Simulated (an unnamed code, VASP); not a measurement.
# Bi (Bismuth) in two plane-wave programs, part 2 of 2

Wanted: the spread between two codes on one cell, functional and k mesh. The structure shown is the end of the unnamed-code relaxation below.

VASP 6.6.1 and the unnamed code.

So far. Step 3 (VASP: single point, LDA, pair 1): The run ends at a pressure of 0.43 GPa, with forces up to 0.013 eV/Å.

### Step 6. VASP: single point, LDA, pair 2

Level of this step: LDA; plane waves and PAW (Bi_d) (VASP).

The same cell, functional (in two slightly different forms), mesh and smearing now go to VASP, with its own data sets.

Input file INCAR:

```
SYSTEM = Bi
PREC = Accurate
ENCUT = 500
EDIFF = 1E-06
NELM = 120
ISMEAR = 1
SIGMA = 0.2
LREAL = .FALSE.
ALGO = Normal
GGA = PW92
NBANDS = 21
LORBIT = 11
LWAVE = .FALSE.
LCHARG = .FALSE.
ISIF = 2
LASPH = .TRUE.
GGA_COMPAT = .FALSE.
KPAR = 2
```

Input file POSCAR:

```
Bi
1.0
    2.2531167140      1.3008375413      3.7952218048
   -2.2531167140      1.3008375413      3.7952218048
    0.0000000000     -2.6016750827      3.7952218048
Bi
2
Direct
    0.2375940327      0.2375940314      0.2375940327
    0.7624059673      0.7624059660      0.7624059673
```

Input file KPOINTS:

```
Automatic mesh
0
Gamma
12 12 12
0 0 0
```

PAW data sets: Bi_d (LDA family, release 64).

The run is started by

```bash
$ mpirun -np 2 vasp_std
```

Numbers of over 12 decimals in the logs are rounded to 6 here.

Output:

```text
[banner, memory and clock lines left out]
running    2 mpi-ranks, on    1 nodes
[...]
[... a notice as in an earlier step ...]

 LDA part: xc-table for (Slater(with rela. corr.)+PW92), standard interpolation
 POSCAR, INCAR and KPOINTS ok, starting setup
[...]
entering main loop
       N       E                     dE             d eps       ncg     rms          rms(c)
DAV:   1     0.302499980057E+03    0.30250E+03   -0.16115E+04  7964   0.170E+03
DAV:   2     0.162882940124E+02   -0.28621E+03   -0.28000E+03  8008   0.443E+02
DAV:   3    -0.824583300024E+01   -0.24534E+02   -0.24220E+02  9422   0.147E+02
DAV:   4    -0.909698194922E+01   -0.85115E+00   -0.85052E+00  9525   0.301E+01
[...]
DAV:   8    -0.911517933733E+01    0.74264E-04   -0.11899E-03  9134   0.432E-01    0.163E-02
DAV:   9    -0.911518374798E+01   -0.44106E-05   -0.53440E-05 11798   0.625E-02    0.663E-03
DAV:  10    -0.911518366997E+01    0.78006E-07   -0.20011E-06  7654   0.101E-02
   1 F= -.91151837E+01 E0= -.91157763E+01  d E =0.177779E-02
```

OUTCAR, selected parts (step 6):

```text
  Total        0.0328630      0.0328630      0.1730145      0.0000000     -0.0000000      0.0000000
  in kB        0.7889003      0.7889003      4.1533445      0.0000000     -0.0000000      0.0000000
  external PRESSURE =       1.9103817 kB  Pullay stress =       0.0000000 kB

 POSITION                                       TOTAL-FORCE (eV/Angst)
 -----------------------------------------------------------------------------------
      0.00000     -0.00000      2.70517         0.000000     -0.000000      0.014280
      0.00000     -0.00000      8.68050         0.000000      0.000000     -0.014280
 -----------------------------------------------------------------------------------
    total drift:                               -0.000006      0.000003      0.000010

  FREE ENERGIE OF THE ION-ELECTRON SYSTEM (eV)
  ---------------------------------------------------
  free  energy   TOTEN  =        -9.1151836700 eV

  energy  without entropy=       -9.1169614619  energy(sigma->0) =       -9.11577627

[... 1 part as in an earlier step ...]

[... 2 further parts left out ...]
[key lines of the parts left out:]
E-fermi :   6.6973
```

The run ends at a pressure of 0.19 GPa, with forces up to 0.014 eV/Å.

### Step 7. Differences

Compared:

| quantity | unnamed code | VASP | difference |
| --- | --- | --- | --- |
| pressure (GPa) | 0.11 | 0.19 | -0.08 |

The largest component of a force difference here is 14 meV/Å.

### Step 8. The unnamed code: relaxation, LDA

This run makes the geometry at which the two programs are then compared. The cell compared in this pair holds 65.85 Å³, against 66.74 Å³ for the pair before.

The structure compared here is the end of the unnamed-code relaxation.

Input file input.yaml:

```yaml
crystal:
  lattice:
    - [2.2659592033, 1.308252156, 3.6802150834]
    - [-2.2659592033, 1.308252156, 3.6802150834]
    - [0.0, -2.6165043119, 3.6802150834]
  atoms:
    - { symbol: Bi, position: [0.2384416037, 0.2384416025, 0.2384416037] }
    - { symbol: Bi, position: [0.7615583963, 0.7615583975, 0.7615583963] }
  conventional_axes: [[1, -1, 0], [0, 1, -1], [1, 1, 1]]
kpoints:
  mp_grid: { grid: [12, 12, 12] }
hamiltonian:
  xc: lda
  pseudopotentials: { kind: paw, paw: { folder: soft_1 }, xc_functional: pbe }
scf:
  occupations: { method: methfessel_paxton, width: 0.2 }
output:
  forces: true
  stress: true
  eigenvalues: true
relax:
  adjacent_minimum: "off"
  f_tol: 0.001
  max_steps: 60
  cell: { stress_tol: 0.01, fix: [c, angles] }
```

The run is started by

```bash
$ dft run input.yaml --threads 4 --pin off --max-ram 10240MiB --backend cpu --events-out ev --progress --plain --runs-dir out
```

Output:

```text
[...]
Crystal: 2 atoms, lattice volume = 65.459 Å³
Basis set: ecut = 420 eV, 1243 PW (Γ)
Bands: 19, of which v1, the nominal top of the filled ones, is band 15 counted from 1 (14 counted from 0)
Symmetry: 4 space group operations
k-points: 476 of 1728
[...]
k-point 475: bands = [... 11 lower, -0.0241, 9.3877, 9.7102, 9.7102, 10.5673, 10.5673, 10.6418, 18.1702]
--- Relaxed structure (4 steps of the walk, 4 accepted, 1 SCFs on fresh bases) ---
[...]
cell:  # Å, volume = 65.8460 Å³
    - [2.272651, 1.312116, 3.680215]
    - [-2.272651, 1.312116, 3.680215]
    - [-1.5601246602018257e-18, -2.624231, 3.680215]
  atoms:
    - { symbol: Bi, position: [0.238865, 0.238865, 0.238865] }
    - { symbol: Bi, position: [0.761135, 0.761135, 0.761135] }
[key lines of the parts left out:]
SCF converged after 6 iterations
Free energy (F): -24175.673676 eV
Fermi energy:    10.370713 eV
P = ⅓ Tr σ = 0.4933 GPa (4.933 kbar)
```

Elapsed: 39 s, on 4 threads of Arm Neoverse V1, shared host; peak memory 0.73 GiB.

### Step 9. VASP: single point, LDA, pair 3

The same cell, functional (in two slightly different forms), mesh and smearing now go to VASP, with its own data sets.

INCAR is that of step 6.

Input file POSCAR:

```
Bi
1.0
    2.2726509844      1.3121156576      3.6802150834
   -2.2726509844      1.3121156576      3.6802150834
    0.0000000000     -2.6242313152      3.6802150834
Bi
2
Direct
    0.2388648930      0.2388648927      0.2388648930
    0.7611351070      0.7611351067      0.7611351070
```

KPOINTS is that of step 6.

The run is started by

```bash
$ mpirun -np 2 vasp_std
```

Output:

```text
[... set-up lines as in an earlier step ...]
 entering main loop
       N       E                     dE             d eps       ncg     rms          rms(c)
DAV:   1     0.303337029234E+03    0.30334E+03   -0.16110E+04  7938   0.171E+03
DAV:   2     0.164186221374E+02   -0.28692E+03   -0.28072E+03  8003   0.444E+02
DAV:   3    -0.822714313154E+01   -0.24646E+02   -0.24301E+02  9464   0.147E+02
DAV:   4    -0.908282004507E+01   -0.85568E+00   -0.85508E+00  9349   0.300E+01
[...]
DAV:   8    -0.910332712933E+01    0.99860E-04   -0.11223E-03  9160   0.434E-01    0.144E-02
DAV:   9    -0.910332873687E+01   -0.16075E-05   -0.54248E-05 10768   0.767E-02    0.663E-03
DAV:  10    -0.910332889238E+01   -0.15550E-06   -0.35693E-06  8651   0.174E-02
   1 F= -.91033289E+01 E0= -.91041646E+01  d E =0.250708E-02
```

Hardware: 2 MPI ranks of Intel Xeon Platinum 8488C (Sapphire Rapids), shared host.

From OUTCAR (step 9):

```text
  Total        0.0339521      0.0339521      0.6350671     -0.0000000      0.0000000      0.0000000
  in kB        0.8261279      0.8261279     15.4525764     -0.0000000      0.0000000      0.0000000
  external PRESSURE =       5.7016107 kB  Pullay stress =       0.0000000 kB

 POSITION                                       TOTAL-FORCE (eV/Angst)
 -----------------------------------------------------------------------------------
      0.00000     -0.00000      2.63722         0.000000      0.000000      0.012945
      0.00000     -0.00000      8.40342         0.000000     -0.000000     -0.012945
 -----------------------------------------------------------------------------------
    total drift:                               -0.000001      0.000001      0.000002

  FREE ENERGIE OF THE ION-ELECTRON SYSTEM (eV)
  ---------------------------------------------------
  free  energy   TOTEN  =        -9.1033288924 eV

  energy  without entropy=       -9.1058359692  energy(sigma->0) =       -9.10416458

[... 1 part as in an earlier step ...]

[... 2 further parts left out ...]
[key lines of the parts left out:]
E-fermi :   6.8438
```

The run ends at a pressure of 0.57 GPa, with forces up to 0.013 eV/Å.

### Step 10. Comparison

The two programs side by side:

```csv
quantity,unnamed code,VASP,difference
pressure (GPa),0.49,0.57,-0.08
```

The largest component of a force difference here is 13 meV/Å.

### Step 11. Results

```
difference in pressure (single point, LDA, pair 1)  : -0.076 GPa
r.m.s. force difference (single point, LDA, pair 1) : 7.5 meV/Å
difference in pressure (single point, LDA, pair 2)  : -0.080 GPa
r.m.s. force difference (single point, LDA, pair 2) : 8.3 meV/Å
difference in pressure (single point, LDA, pair 3)  : -0.077 GPa
r.m.s. force difference (single point, LDA, pair 3) : 7.2 meV/Å
```

In words: The r.m.s. force difference is 8.3 meV/Å (single point, LDA, pair 2), within the 12 meV/Å picked in this series as the mark of a large difference. 2 further pairs of this series are not shown here. How closely two codes agree says nothing of how well the functional describes the real material.

[Lines on the potential files, build, host, timing and source positions are cut from VASP's logs without a mark.]

[Logs are printed without paths, hosts, clocks, repeated set-up lines and the standing remarks that a program may print on its own settings, such as how far it seeks lower states.]

[Hosts, paths, dates, database ids (printed as entryN), source tags and the programs' standing remarks are cut or masked in the printed files.]

[VASP runs that did not converge can be left out without a line of their own.]
